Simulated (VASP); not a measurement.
# RhN2 (P1) in VASP: single point with PBEsol

Aim: the single point of RhN2 with PBEsol.

Program: VASP 6.6.1. These are calculated values, not measurements. Logs are shortened: lines on timing, memory, paths and dates and some standing lists are left out, and cuts for length are marked.

### 1 The cell of the first run

The typed cell holds 6 atoms: a = 4.088 Å, b = 4.918 Å, c = 2.835 Å, α = 90.00°, β = 90.00°, γ = 90.00°.

### 2 Single point, PBEsol

Input file INCAR:

```
PREC = Accurate ; ENCUT = 700
EDIFF = 1E-6 ; ISMEAR = -1
SIGMA = 0.1 ; LREAL = False
LASPH = True ; NELM = 120
ALGO = Normal ; ISIF = 2
LWAVE = False ; LCHARG = False
GGA = PS ; NBANDS = 36
GGA_COMPAT = False
```

Input file KPOINTS:

```
Automatic mesh
0
Gamma
  6 5 8
```

Input file POSCAR:

```
RhN2
1.0
    4.0875420000      0.0000000000      0.0000000000
    0.0000000000      4.9176890000      0.0000000000
    0.0000000000      0.0000000000      2.8345250000
Rh N
2 4
Direct
    0.5000000000      0.5000000000      0.5000000000
    0.0000000000      0.0000000000      0.0000000000
    0.3785140000      0.9149360000      0.5000000000
    0.6214860000      0.0850640000      0.5088198199
    0.1214860000      0.4149360000      0.0000000000
    0.8785140000      0.5850640000      0.0000000000
```

Potentials or basis: VASP PAW PBE potentials, release 64 (Rh_sv_GW, N).

Run with:

```console
$ cat potpaw_PBE.64/Rh_sv_GW/POTCAR potpaw_PBE.64/N/POTCAR > POTCAR
$ mpirun -np 1 vasp_std > vasp.out
```

OUTCAR:

```text
PREC = Accurate
   ENCUT = 700
   EDIFF = 1E-6
   ISMEAR = -1
   LREAL = False
   LASPH = True
   NELM = 120
   ISIF = 2
   GGA = PS

 ion  position               nearest neighbor table
   1  0.500  0.500  0.500-   3 2.10   4 2.10   5 2.14   6 2.14   5 2.14   6 2.14
   2  0.000  0.000  0.000-   5 2.10   6 2.10   4 2.12   3 2.14   3 2.14   4 2.16
   3  0.379  0.915  0.500-   4 1.30   1 2.10   2 2.14   2 2.14
   4  0.621  0.085  0.509-   3 1.30   1 2.10   2 2.12   2 2.16
   5  0.121  0.415  0.000-   6 1.30   2 2.10   1 2.14   1 2.14
   6  0.879  0.585  0.000-   5 1.30   2 2.10   1 2.14   1 2.14

  LATTYP: Found a simple orthorhombic cell.
 ALAT       =     2.8345250000
 B/A-ratio  =     1.4420553708
 C/A-ratio  =     1.7349252520

  Lattice vectors:

 A1 = (   0.0000000000,   0.0000000000,   2.8345250000)
 A2 = (   4.0875420000,   0.0000000000,   0.0000000000)
 A3 = (   0.0000000000,   4.9176890000,   0.0000000000)

Analysis of symmetry for initial positions (statically):
=====================================================================
 Subroutine PRICEL returns:
 Original cell was already a primitive cell.

 Routine SETGRP: Setting up the symmetry group for a
 simple orthorhombic supercell.

 Subroutine GETGRP returns: Found  1 space group operations
 (whereof  1 operations were pure point group operations)
 out of a pool of  8 trial point group operations.

The static configuration has the point symmetry C_1 .

Analysis of symmetry for dynamics (positions and initial velocities):
=====================================================================
 Subroutine PRICEL returns:
 Original cell was already a primitive cell.

 Routine SETGRP: Setting up the symmetry group for a
 simple orthorhombic supercell.

 Subroutine GETGRP returns: Found  1 space group operations
 (whereof  1 operations were pure point group operations)
 out of a pool of  8 trial point group operations.

The dynamic configuration has the point symmetry C_1 .

 Subroutine INISYM returns: Found  1 space group operations
 (whereof  1 operations are pure point group operations),
 and found     1 'primitive' translations

----------------------------------------------------------------------------------------

                                     Primitive cell

  volume of cell :      56.9775

  direct lattice vectors                    reciprocal lattice vectors
     4.087542000  0.000000000  0.000000000     0.244645804  0.000000000  0.000000000
     0.000000000  4.917689000  0.000000000     0.000000000  0.203347548  0.000000000
     0.000000000  0.000000000  2.834525000     0.000000000  0.000000000  0.352792796

  length of vectors
     4.087542000  4.917689000  2.834525000     0.244645804  0.203347548  0.352792796

  position of ions in fractional coordinates (direct lattice)
     0.500000000  0.500000000  0.500000000
     0.000000000  0.000000000  0.000000000
     0.378514000  0.914936000  0.500000000
     0.621486000  0.085064000  0.508819820
     0.121486000  0.414936000  0.000000000
     0.878514000  0.585064000  0.000000000

  ion indices of the primitive-cell ions
   primitive index   ion index
                 1           1
                 2           2
                 3           3
                 4           4
                 5           5
                 6           6

----------------------------------------------------------------------------------------

 KPOINTS: Automatic mesh

Automatic generation of k-mesh.
 Grid dimensions read from file:
 generate k-points for:    6    5    8

 Generating k-lattice:

  Cartesian coordinates                     Fractional coordinates (reciprocal lattice)
     0.040774301  0.000000000  0.000000000     0.166666667  0.000000000  0.000000000
     0.000000000  0.040669510  0.000000000     0.000000000  0.200000000  0.000000000
     0.000000000  0.000000000  0.044099099     0.000000000  0.000000000  0.125000000

  Length of vectors
     0.040774301  0.040669510  0.044099099

  Shift w.r.t. Gamma in fractional coordinates (k-lattice)
     0.000000000  0.000000000  0.000000000

 Subroutine IBZKPT returns following result:
 ===========================================

 Found    122 irreducible k-points:

 Following reciprocal coordinates:
            Coordinates               Weight
  0.000000  0.000000  0.000000      1.000000
  0.166667  0.000000  0.000000      2.000000
  0.333333  0.000000  0.000000      2.000000
  0.500000  0.000000  0.000000      1.000000
  0.000000  0.200000  0.000000      2.000000
  0.166667  0.200000  0.000000      2.000000
[... 16 lines left out ...]
  0.000000  0.200000  0.125000      2.000000
  0.000000 -0.200000  0.125000      2.000000
 [... further k-points ...]
   k-points           NKPTS =    122   k-points in BZ     NKDIM =    122   number of bands    NBANDS=     36
   number of dos      NEDOS =    301   number of ions     NIONS =      6
   total plane-waves  NPLWV =  36288
   dimension x,y,z NGX =    36 NGY =   42 NGZ =   24
   dimension x,y,z NGXF=    72 NGYF=   84 NGZF=   48
   ions per type =               2   4
   NGX,Y,Z   is equivalent  to a cutoff of  14.64, 14.20, 14.08 a.u.
   NGXF,Y,Z  is equivalent  to a cutoff of  29.28, 28.40, 28.15 a.u.
 SYSTEM =  unknown system
   PREC   = accura    normal or accurate (medium, high low for compatibility)
   ISTART =      0    job   : 0-new  1-cont  2-samecut
   ICHARG =      2    charge: 1-file 2-atom 10-const
   ISPIN  =      1    spin polarized calculation?
   LNONCOLLINEAR =      F non collinear calculations
   LSORBIT =      F    spin-orbit coupling
   LASPH  =      T    aspherical Exc in radial PAW
   ENCUT  =  700.0 eV  51.45 Ry    7.17 a.u.   8.82 10.61  6.11*2*pi/ulx,y,z
   NELM   =    120;   NELMIN=  2; NELMDL= -5     # of ELM steps
   EDIFF  = 0.1E-05   stopping-criterion for ELM
   LREAL  =      F    real-space projection
   EDIFFG = 0.1E-04   stopping-criterion for IOM
   NSW    =      0    number of steps for IOM
   IBRION =     -1    ionic relax: 0-MD 1-quasi-New 2-CG
   NFREE  =      0    steps in history (QN), initial steepest desc. (CG)
   ISIF   =      2    stress and relaxation
   ISYM   =      2    0-nonsym 1-usesym 2-fastsym
   POTIM  = 0.5000    time-step for ionic-motion
   TEBEG  =    0.0;   TEEND  =   0.0 temperature during run
   PSTRESS=    0.0 pullay stress
   NELECT =      54.0000    total number of electrons
   NUPDOWN=      -1.0000    fix difference up-down
   EMIN   =  10.00;   EMAX   =-10.00  energy-range for DOS
   EFERMI =   0.00;   METHOD = LEGACY
   ISMEAR =    -1;   SIGMA  =   0.10  broadening in eV -4-tet -1-fermi 0-gaus
   EFERMI_NEDOS =   21; number of points for ismear=-14 and -15
   IALGO  =     38    algorithm
   IMIX   =      4    mixing-type and parameters
     AMIX     =   0.40;   BMIX     =  1.00
     AMIX_MAG =   1.60;   BMIX_MAG =  1.00
  volume/ion in A,a.u.               =       9.50        64.08
  Fermi-wavevector in a.u.,A,eV,Ry     =   1.608070  3.038811 35.183148  2.585888
  Thomas-Fermi vector in A             =   2.703998
   LORBIT       =      0    0 simple, 1 ext, 2 COOP (PROOUT), +10 PAW based schemes
   GGA     = PS    functional components
   LHFCALC =     F    Hartree Fock is set to
   AEXX    =    0.0000 exact exchange contribution
   IVDW    =     0    specifies the selected vdW correction
   LEPSILON=     F    determine dielectric tensor
   LRPA    =     F    only Hartree local field effects (RPA)
 non-spin polarized calculation
  energy-cutoff  :      700.00
  volume of cell :       56.98
 maximum number of plane-waves:      2428
   NGX = 17   NGY = 21   NGZ = 13

 number of electron      54.0000007 magnetization

 Free energy of the ion-electron system (eV)
  ---------------------------------------------------
  ext. energy  EPLUGINS =         0.00000000
  ---------------------------------------------------
  free energy    TOTEN  =       -47.90883659 eV

  energy without entropy =      -47.80878506  energy(sigma->0) =      -47.85881082

 E-fermi :   8.3551     XC(G=0): -13.1760

 val. band max:        8.3488167128   @ k =  -0.3333   0.4000  -0.2500
 cond. band min:       8.3587176470   @ k =   0.3333  -0.4000  -0.2500
 fundamental gap:      0.0099009342
 Fermi energy:         8.3550822848

 k-point     1 :       0.0000    0.0000    0.0000
  band No.  band energies     occupation
      1     -70.5858      2.00000
      2     -70.5818      2.00000
      3     -38.5576      2.00000
      4     -38.5494      2.00000
      5     -38.4771      2.00000
      6     -38.4673      2.00000
[... 28 lines left out ...]
     35      16.7836      0.00000
     36      19.0013      0.00000

 k-point     2 :       0.1667    0.0000    0.0000
  band No.  band energies     occupation
      1     -70.5856      2.00000
      2     -70.5820      2.00000
      3     -38.5576      2.00000
      4     -38.5502      2.00000
      5     -38.4764      2.00000
      6     -38.4679      2.00000
[... 28 lines left out ...]
     35      17.6859      0.00000
     36      18.1450      0.00000

 k-point     3 :       0.3333    0.0000    0.0000
  band No.  band energies     occupation
      1     -70.5848      2.00000
      2     -70.5827      2.00000
      3     -38.5572      2.00000
      4     -38.5525      2.00000
      5     -38.4744      2.00000
      6     -38.4695      2.00000
[... 28 lines left out ...]
     35      18.3252      0.00000
     36      18.7431      0.00000
[... 742 lines left out ...]
 k-point    23 :       0.0000    0.2000    0.1250
  band No.  band energies     occupation
      1     -70.5824      2.00000
      2     -70.5794      2.00000
      3     -38.5515      2.00000
      4     -38.5460      2.00000
      5     -38.5109      2.00000
      6     -38.5047      2.00000
[... 28 lines left out ...]
     35      17.8269      0.00000
     36      19.7771      0.00000

 k-point    24 :       0.0000   -0.2000    0.1250
  band No.  band energies     occupation
      1     -70.5824      2.00000
      2     -70.5794      2.00000
      3     -38.5520      2.00000
      4     -38.5451      2.00000
      5     -38.5120      2.00000
      6     -38.5042      2.00000
[... 28 lines left out ...]
     35      17.8059      0.00000
     36      19.7727      0.00000

 [... further k-points ...]

------------------------ aborting loop because EDIFF is reached ----------------------------------------

  FORCE on cell =-STRESS in cart. coord.  units (eV):
  Direction    XX          YY          ZZ          XY          YZ          ZX
  --------------------------------------------------------------------------------------
  -------------------------------------------------------------------------------------
  Total       -4.9569472     -4.7822865     -4.1946997     -0.0063580     -0.0488982     -0.0588337
  in kB     -139.3866866   -134.4753214   -117.9526976     -0.1787835     -1.3749904     -1.6543711
  external PRESSURE =    -130.6049019 kB  Pullay stress =       0.0000000 kB

 VOLUME and BASIS-vectors are now :
 -----------------------------------------------------------------------------
  energy-cutoff  :      700.00
  volume of cell :       56.98
      direct lattice vectors                 reciprocal lattice vectors
     4.087542000  0.000000000  0.000000000     0.244645804  0.000000000  0.000000000
     0.000000000  4.917689000  0.000000000     0.000000000  0.203347548  0.000000000
     0.000000000  0.000000000  2.834525000     0.000000000  0.000000000  0.352792796

 POSITION                                       TOTAL-FORCE (eV/Angst)
 -----------------------------------------------------------------------------------
      2.04377      2.45884      1.41726         0.000640      0.000233      0.072435
      0.00000      0.00000      0.00000         0.003390     -0.000442      0.085402
      1.54719      4.49937      1.41726        -0.255250     -0.152151      0.030958
      2.54035      0.41832      1.44226         0.251544      0.151886     -0.193411
      0.49658      2.04053      0.00000         0.264459     -0.153950      0.000037
      3.59096      2.87716      0.00000        -0.264782      0.154423      0.004580
 -----------------------------------------------------------------------------------
    total drift:                               -0.000045     -0.000009     -0.000014

  FREE ENERGIE OF THE ION-ELECTRON SYSTEM (eV)
  ---------------------------------------------------
  free  energy   TOTEN  =       -47.9088365869 eV

  energy  without entropy=      -47.8087850625  energy(sigma->0) =      -47.85881082
```

Run time: 5.3 min. Hardware: 1 thread of Intel Xeon Platinum 8259CL at 2.50GHz (Skylake/Cascade Lake), shared host; peak memory 0.46 GiB.

Results:

- Free energy: -47.9088 eV
- Pressure: -13.1 GPa
- Largest force: 0.352 eV/Å
- Band gap on the k mesh: zero (bands 27 and 28 overlap by 2.08 eV)

Forces in eV/Å, atoms in the order of the input:
```
Rh   0.001  0.000  0.072
Rh   0.003  0.000  0.085
N   -0.255 -0.152  0.031
N    0.252  0.152 -0.193
N    0.264 -0.154  0.000
N   -0.265  0.154  0.005
```

Stress tensor (GPa, compression positive):
```
-13.94  -0.02  -0.17
 -0.02 -13.45  -0.14
 -0.17  -0.14 -11.80
```

Levels at points of the mesh, in eV from the Fermi level:
| k point | band 25 | band 26 | band 27 | band 28 | band 29 | band 30 |
| --- | --- | --- | --- | --- | --- | --- |
| (0.00, 0.00, 0.00) | -1.86 | -1.72 | -1.45 | -1.21 | 2.51 | 4.50 |
| (0.50, 0.00, 0.00) | -1.47 | -1.47 | 0.48 | 0.48 | 1.97 | 1.98 |
| (0.00, 0.00, 0.50) | -0.10 | -0.09 | 0.20 | 0.20 | 1.54 | 1.54 |
| (0.50, 0.00, 0.50) | -1.67 | -1.67 | 0.55 | 0.57 | 2.89 | 2.91 |

Caveat: the cell stands under tension; the PAW data sets were made with another functional, which shifts forces and pressure a little.
